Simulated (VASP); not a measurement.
# LaTe3 (Cmcm) in VASP: single point with PBEsol+D3(BJ)

Aim: the single point of LaTe3 with PBEsol+D3(BJ).

All numbers are computed with VASP 6.6.1; they aren't measurements. Logs are shortened: lines on timing, memory, paths and dates and some standing lists are left out, and cuts for length are marked.

### Step 1. The cell of the first run

Symmetry: Cmcm, No. 63, orthorhombic system. Conventional cell: a = 4.428 Å, b = 27.172 Å, c = 4.431 Å, α = 90.00°, β = 90.00°, γ = 90.00°. Within 4.5 Å of La (site symmetry m2m) lie 9 Te at 3.27 to 3.45 Å and 4 La at 4.43 Å. Te (site symmetry m2m) has 14 Te at 3.13 to 4.57 Å and 2 La at 3.44 Å within 4.6 Å. Within 4.6 Å of Te (site symmetry m2m) lie 14 Te at 3.13 to 4.56 Å and 2 La at 3.45 Å. Te (site symmetry m2m) has 5 La at 3.27 to 3.38 Å and 12 Te at 3.97 to 4.43 Å within 4.5 Å.

### Step 2. Single point, PBEsol+D3(BJ)

The input, INCAR:

```
  PREC = Accurate
  ENCUT = 520
  EDIFF = 1E-6
  ISMEAR = 0
  SIGMA = 0.1
  LREAL = False
  LASPH = True
  NELM = 60
  ALGO = Normal
  ISIF = 2
  LWAVE = False
  LCHARG = False
  GGA = PS
  IVDW = 12
  NBANDS = 39
```

The input, KPOINTS:

```
Automatic mesh
0
Gamma
  4 4 4
```

The input, POSCAR:

```
LaTe3
1.0
    2.2138694600    -13.5862412900      0.0000000000
    2.2138694600     13.5862412900      0.0000000000
    0.0000000000      0.0000000000      4.4314171000
La Te
2 6
Direct
    0.1705265400      0.8294734600      0.7500000000
    0.8294734600      0.1705265400      0.2500000000
    0.9265214400      0.0734785600      0.7500000000
    0.0734785600      0.9265214400      0.2500000000
    0.5733682200      0.4266317800      0.7500000000
    0.4266317800      0.5733682200      0.2500000000
    0.2949934000      0.7050066000      0.7500000000
    0.7050066000      0.2949934000      0.2500000000
```

Potentials or basis: VASP PAW PBE potentials, release 64 (La, Te).

Launch:

```bash
cat potpaw_PBE.64/La/POTCAR potpaw_PBE.64/Te/POTCAR > POTCAR
mpirun -np 1 vasp_std > vasp.out
```

OUTCAR:

```text
PREC = Accurate
   ENCUT = 520
   EDIFF = 1E-6
   ISMEAR = 0
   LREAL = False
   LASPH = True
   NELM = 60
   ISIF = 2
   GGA = PS
   IVDW = 12
 IVDW          = 12

 ion  position               nearest neighbor table
   1  0.171  0.829  0.750-   8 3.27   8 3.27   8 3.27   8 3.27   7 3.38   4 3.44   4 3.44   5 3.45
                             5 3.45
   2  0.829  0.171  0.250-   7 3.27   7 3.27   7 3.27   7 3.27   8 3.38   3 3.44   3 3.44   6 3.45
                             6 3.45
   3  0.927  0.073  0.750-   6 3.13   6 3.13   6 3.13   6 3.13   2 3.44   2 3.44
   4  0.073  0.927  0.250-   5 3.13   5 3.13   5 3.13   5 3.13   1 3.44   1 3.44
   5  0.573  0.427  0.750-   4 3.13   4 3.13   4 3.13   4 3.13   1 3.45   1 3.45
   6  0.427  0.573  0.250-   3 3.13   3 3.13   3 3.13   3 3.13   2 3.45   2 3.45
   7  0.295  0.705  0.750-   2 3.27   2 3.27   2 3.27   2 3.27   1 3.38
   8  0.705  0.295  0.250-   1 3.27   1 3.27   1 3.27   1 3.27   2 3.38

  LATTYP: Found a base centered orthorhombic cell.
 ALAT       =     4.4277389200
 B/A-ratio  =     6.1368755184
 C/A-ratio  =     1.0008307129

  Lattice vectors:

 A1 = (   2.2138694600, -13.5862412900,   0.0000000000)
 A2 = (   2.2138694600,  13.5862412900,   0.0000000000)
 A3 = (   0.0000000000,   0.0000000000,   4.4314171000)

Analysis of symmetry for initial positions (statically):
=====================================================================
 Subroutine PRICEL returns:
 Original cell was already a primitive cell.

 Routine SETGRP: Setting up the symmetry group for a
 base centered orthorhombic supercell.

 Subroutine GETGRP returns: Found  8 space group operations
 (whereof  4 operations were pure point group operations)
 out of a pool of  8 trial point group operations.

The static configuration has the point symmetry C_2h.
 The point group associated with its full space group is D_2h.

Analysis of symmetry for dynamics (positions and initial velocities):
=====================================================================
 Subroutine PRICEL returns:
 Original cell was already a primitive cell.

 Routine SETGRP: Setting up the symmetry group for a
 base centered orthorhombic supercell.

 Subroutine GETGRP returns: Found  8 space group operations
 (whereof  4 operations were pure point group operations)
 out of a pool of  8 trial point group operations.

The dynamic configuration has the point symmetry C_2h.
 The point group associated with its full space group is D_2h.

 Subroutine INISYM returns: Found  8 space group operations
 (whereof  4 operations are pure point group operations),
 and found     1 'primitive' translations

----------------------------------------------------------------------------------------

                                     Primitive cell

  volume of cell :     266.5778

  direct lattice vectors                    reciprocal lattice vectors
     2.213869460-13.586241290  0.000000000     0.225848908 -0.036801937  0.000000000
     2.213869460 13.586241290  0.000000000     0.225848908  0.036801937  0.000000000
     0.000000000  0.000000000  4.431417100     0.000000000  0.000000000  0.225661448

  length of vectors
    13.765433897 13.765433897  4.431417100     0.228827690  0.228827690  0.225661448

  position of ions in fractional coordinates (direct lattice)
     0.170526540  0.829473460  0.750000000
     0.829473460  0.170526540  0.250000000
     0.926521440  0.073478560  0.750000000
     0.073478560  0.926521440  0.250000000
     0.573368220  0.426631780  0.750000000
     0.426631780  0.573368220  0.250000000
     0.294993400  0.705006600  0.750000000
     0.705006600  0.294993400  0.250000000

  ion indices of the primitive-cell ions
   primitive index   ion index
                 1           1
                 2           2
                 3           3
                 4           4
                 5           5
                 6           6
                 7           7
                 8           8

----------------------------------------------------------------------------------------

 KPOINTS: Automatic mesh

Automatic generation of k-mesh.
 Grid dimensions read from file:
 generate k-points for:    4    4    4

 Generating k-lattice:

  Cartesian coordinates                     Fractional coordinates (reciprocal lattice)
     0.056462227 -0.009200484  0.000000000     0.250000000  0.000000000  0.000000000
     0.056462227  0.009200484  0.000000000     0.000000000  0.250000000  0.000000000
     0.000000000  0.000000000  0.056415362     0.000000000  0.000000000  0.250000000

  Length of vectors
     0.057206923  0.057206923  0.056415362

  Shift w.r.t. Gamma in fractional coordinates (k-lattice)
     0.000000000  0.000000000  0.000000000

 Subroutine IBZKPT returns following result:
 ===========================================

 Found     21 irreducible k-points:

 Following reciprocal coordinates:
            Coordinates               Weight
  0.000000  0.000000  0.000000      1.000000
  0.250000  0.000000  0.000000      4.000000
  0.500000  0.000000  0.000000      2.000000
  0.250000  0.250000  0.000000      2.000000
  0.500000  0.250000  0.000000      4.000000
 -0.250000  0.250000  0.000000      2.000000
[... 13 lines left out ...]
 -0.250000  0.250000  0.500000      2.000000
  0.500000  0.500000  0.500000      1.000000
   k-points           NKPTS =     21   k-points in BZ     NKDIM =     21   number of bands    NBANDS=     39
   number of dos      NEDOS =    301   number of ions     NIONS =      8
   total plane-waves  NPLWV = 419904
   dimension x,y,z NGX =   108 NGY =  108 NGZ =   36
   dimension x,y,z NGXF=   216 NGYF=  216 NGZF=   72
   ions per type =               2   6
   NGX,Y,Z   is equivalent  to a cutoff of  13.04, 13.04, 13.51 a.u.
   NGXF,Y,Z  is equivalent  to a cutoff of  26.09, 26.09, 27.01 a.u.
 SYSTEM =  unknown system
   PREC   = accura    normal or accurate (medium, high low for compatibility)
   ISTART =      0    job   : 0-new  1-cont  2-samecut
   ICHARG =      2    charge: 1-file 2-atom 10-const
   ISPIN  =      1    spin polarized calculation?
   LNONCOLLINEAR =      F non collinear calculations
   LSORBIT =      F    spin-orbit coupling
   LASPH  =      T    aspherical Exc in radial PAW
   ENCUT  =  520.0 eV  38.22 Ry    6.18 a.u.  25.59 25.59  8.24*2*pi/ulx,y,z
   NELM   =     60;   NELMIN=  2; NELMDL= -5     # of ELM steps
   EDIFF  = 0.1E-05   stopping-criterion for ELM
   LREAL  =      F    real-space projection
   EDIFFG = 0.1E-04   stopping-criterion for IOM
   NSW    =      0    number of steps for IOM
   IBRION =     -1    ionic relax: 0-MD 1-quasi-New 2-CG
   NFREE  =      0    steps in history (QN), initial steepest desc. (CG)
   ISIF   =      2    stress and relaxation
   ISYM   =      2    0-nonsym 1-usesym 2-fastsym
   POTIM  = 0.5000    time-step for ionic-motion
   TEBEG  =    0.0;   TEEND  =   0.0 temperature during run
   PSTRESS=    0.0 pullay stress
   NELECT =      58.0000    total number of electrons
   NUPDOWN=      -1.0000    fix difference up-down
   EMIN   =  10.00;   EMAX   =-10.00  energy-range for DOS
   EFERMI =   0.00;   METHOD = LEGACY
   ISMEAR =     0;   SIGMA  =   0.10  broadening in eV -4-tet -1-fermi 0-gaus
   EFERMI_NEDOS =   21; number of points for ismear=-14 and -15
   IALGO  =     38    algorithm
   IMIX   =      4    mixing-type and parameters
     AMIX     =   0.40;   BMIX     =  1.00
     AMIX_MAG =   1.60;   BMIX_MAG =  1.00
  volume/ion in A,a.u.               =      33.32       224.87
  Fermi-wavevector in a.u.,A,eV,Ry     =   0.984637  1.860694 13.190986  0.969510
  Thomas-Fermi vector in A             =   2.115885
   LORBIT       =      0    0 simple, 1 ext, 2 COOP (PROOUT), +10 PAW based schemes
   GGA     = PS    functional components
   LHFCALC =     F    Hartree Fock is set to
   AEXX    =    0.0000 exact exchange contribution
   IVDW    =    12    specifies the selected vdW correction
   LEPSILON=     F    determine dielectric tensor
   LRPA    =     F    only Hartree local field effects (RPA)
 non-spin polarized calculation
 Gauss-broadening in eV      SIGMA  =   0.10
  energy-cutoff  :      520.00
  volume of cell :      266.58
 maximum number of plane-waves:      7227
 NGX is ok and might be reduce to   108
   NGX = 51   NGY = 51   NGZ = 17

 number of electron      57.9999999 magnetization

 Free energy of the ion-electron system (eV)
  ---------------------------------------------------
  ext. energy  EPLUGINS =         0.00000000
  ---------------------------------------------------
  free energy    TOTEN  =       -40.61045126 eV

  energy without entropy =      -40.61045106  energy(sigma->0) =      -40.61045116

 E-fermi :   6.3676     XC(G=0):  -9.4823

 val. band max:        6.0398348677   @ k =   0.2500   0.0000   0.0000
 cond. band min:       6.7066298870   @ k =   0.5000   0.2500   0.0000
 fundamental gap:      0.6667950193
 Fermi energy:         6.3675908255

 k-point     1 :       0.0000    0.0000    0.0000
  band No.  band energies     occupation
      1     -26.1739      2.00000
      2     -26.1717      2.00000
      3     -10.0891      2.00000
      4     -10.0040      2.00000
      5      -9.8266      2.00000
      6      -9.8255      2.00000
[... 31 lines left out ...]
     38       8.5582      0.00000
     39       8.6195      0.00000

 k-point     2 :       0.2500    0.0000    0.0000
  band No.  band energies     occupation
      1     -26.1686      2.00000
      2     -26.1670      2.00000
      3     -10.0531      2.00000
      4     -10.0007      2.00000
      5      -9.9591      2.00000
      6      -9.9556      2.00000
[... 787 lines left out ...]
     38       8.6315      0.00000
     39       8.6966      0.00000

 k-point    21 :       0.5000    0.5000    0.5000
  band No.  band energies     occupation
      1     -26.1629      2.00000
      2     -26.1629      2.00000
      3     -10.1193      2.00000
      4     -10.1193      2.00000
      5      -9.9715      2.00000
      6      -9.9715      2.00000
[... 31 lines left out ...]
     38       8.6447      0.00000
     39       8.6960      0.00000

------------------------ aborting loop because EDIFF is reached ----------------------------------------

 Edisp (eV)   -3.59865

 E8    (eV) :    -2.5480

  FORCE on cell =-STRESS in cart. coord.  units (eV):
  Direction    XX          YY          ZZ          XY          YZ          ZX
  --------------------------------------------------------------------------------------
  -------------------------------------------------------------------------------------
  Total      -7.72862    -7.15887    -7.76328     0.00000     0.00000     0.00000
  in kB     -46.45031   -43.02600   -46.65863     0.00000     0.00000     0.00000
  external pressure =      -45.38 kB  Pullay stress =        0.00 kB

 VOLUME and BASIS-vectors are now :
 -----------------------------------------------------------------------------
  energy-cutoff  :      520.00
  volume of cell :      266.58
      direct lattice vectors                 reciprocal lattice vectors
     2.213869460-13.586241290  0.000000000     0.225848908 -0.036801937  0.000000000
     2.213869460 13.586241290  0.000000000     0.225848908  0.036801937  0.000000000
     0.000000000  0.000000000  4.431417100     0.000000000  0.000000000  0.225661448

 POSITION                                       TOTAL-FORCE (eV/Angst)
 -----------------------------------------------------------------------------------
      2.21387      8.95261      3.32356         0.000000     -0.026186     -0.000000
      2.21387     -8.95261      1.10785         0.000000      0.026186      0.000000
      2.21387    -11.58965      3.32356         0.000000      0.122612      0.000000
      2.21387     11.58965      1.10785         0.000000     -0.122612      0.000000
      2.21387     -1.99360      3.32356         0.000000     -0.136969      0.000000
      2.21387      1.99360      1.10785         0.000000      0.136969      0.000000
      2.21387      5.57054      3.32356         0.000000     -0.000441      0.000000
      2.21387     -5.57054      1.10785         0.000000      0.000441     -0.000000
 -----------------------------------------------------------------------------------
    total drift:                               -0.000000      0.000000      0.000000

  FREE ENERGIE OF THE ION-ELECTRON SYSTEM (eV)
  ---------------------------------------------------
  free  energy   TOTEN  =       -44.2090984168 eV

  energy  without entropy=      -44.2090982137  energy(sigma->0) =      -44.20909832
```

Run time: 20 min. Hardware: 1 thread of AMD EPYC 7R43 (Zen 3), shared host; peak memory 0.82 GiB.

What came out:

| Quantity | Value |
| --- | --- |
| Free energy | -44.2091 eV |
| Pressure | -4.5 GPa |
| Largest force | 0.137 eV/Å |
| Band gap on the k mesh | zero (bands 29 and 30 overlap by 3.32 eV) |
| Dispersion energy per atom | -0.450 eV |

Forces in eV/Å, atoms in the order of the input:
```
La   0.000 -0.026  0.000
La   0.000  0.026  0.000
Te   0.000  0.123  0.000
Te   0.000 -0.123  0.000
Te   0.000 -0.137  0.000
Te   0.000  0.137  0.000
Te   0.000  0.000  0.000
Te   0.000  0.000  0.000
```

Levels at points of the mesh, in eV from the Fermi level:
| k point | band 26 | band 27 | band 28 | band 29 | band 30 | band 31 |
| --- | --- | --- | --- | --- | --- | --- |
| (0.00, 0.00, 0.00) | -0.45 | -0.44 | -0.36 | 1.12 | 1.52 | 1.70 |
| (0.50, 0.00, 0.00) | -1.54 | -1.51 | -1.40 | -1.34 | -1.19 | -0.74 |
| (0.50, 0.50, 0.00) | -0.77 | -0.45 | -0.44 | 1.12 | 1.52 | 1.69 |
| (0.00, 0.00, 0.50) | -1.46 | -1.45 | -1.45 | -1.28 | -1.28 | -0.82 |
| (0.50, 0.00, 0.50) | -1.77 | -1.26 | -1.26 | 2.04 | 2.04 | 2.14 |
| (0.50, 0.50, 0.50) | -1.68 | -1.43 | -1.43 | -1.23 | -1.23 | -0.65 |

Caveat: the cell stands under tension; the PAW data sets were made with another functional, which shifts forces and pressure a little; spin-orbit coupling is left out, which moves the levels of the heavy elements.
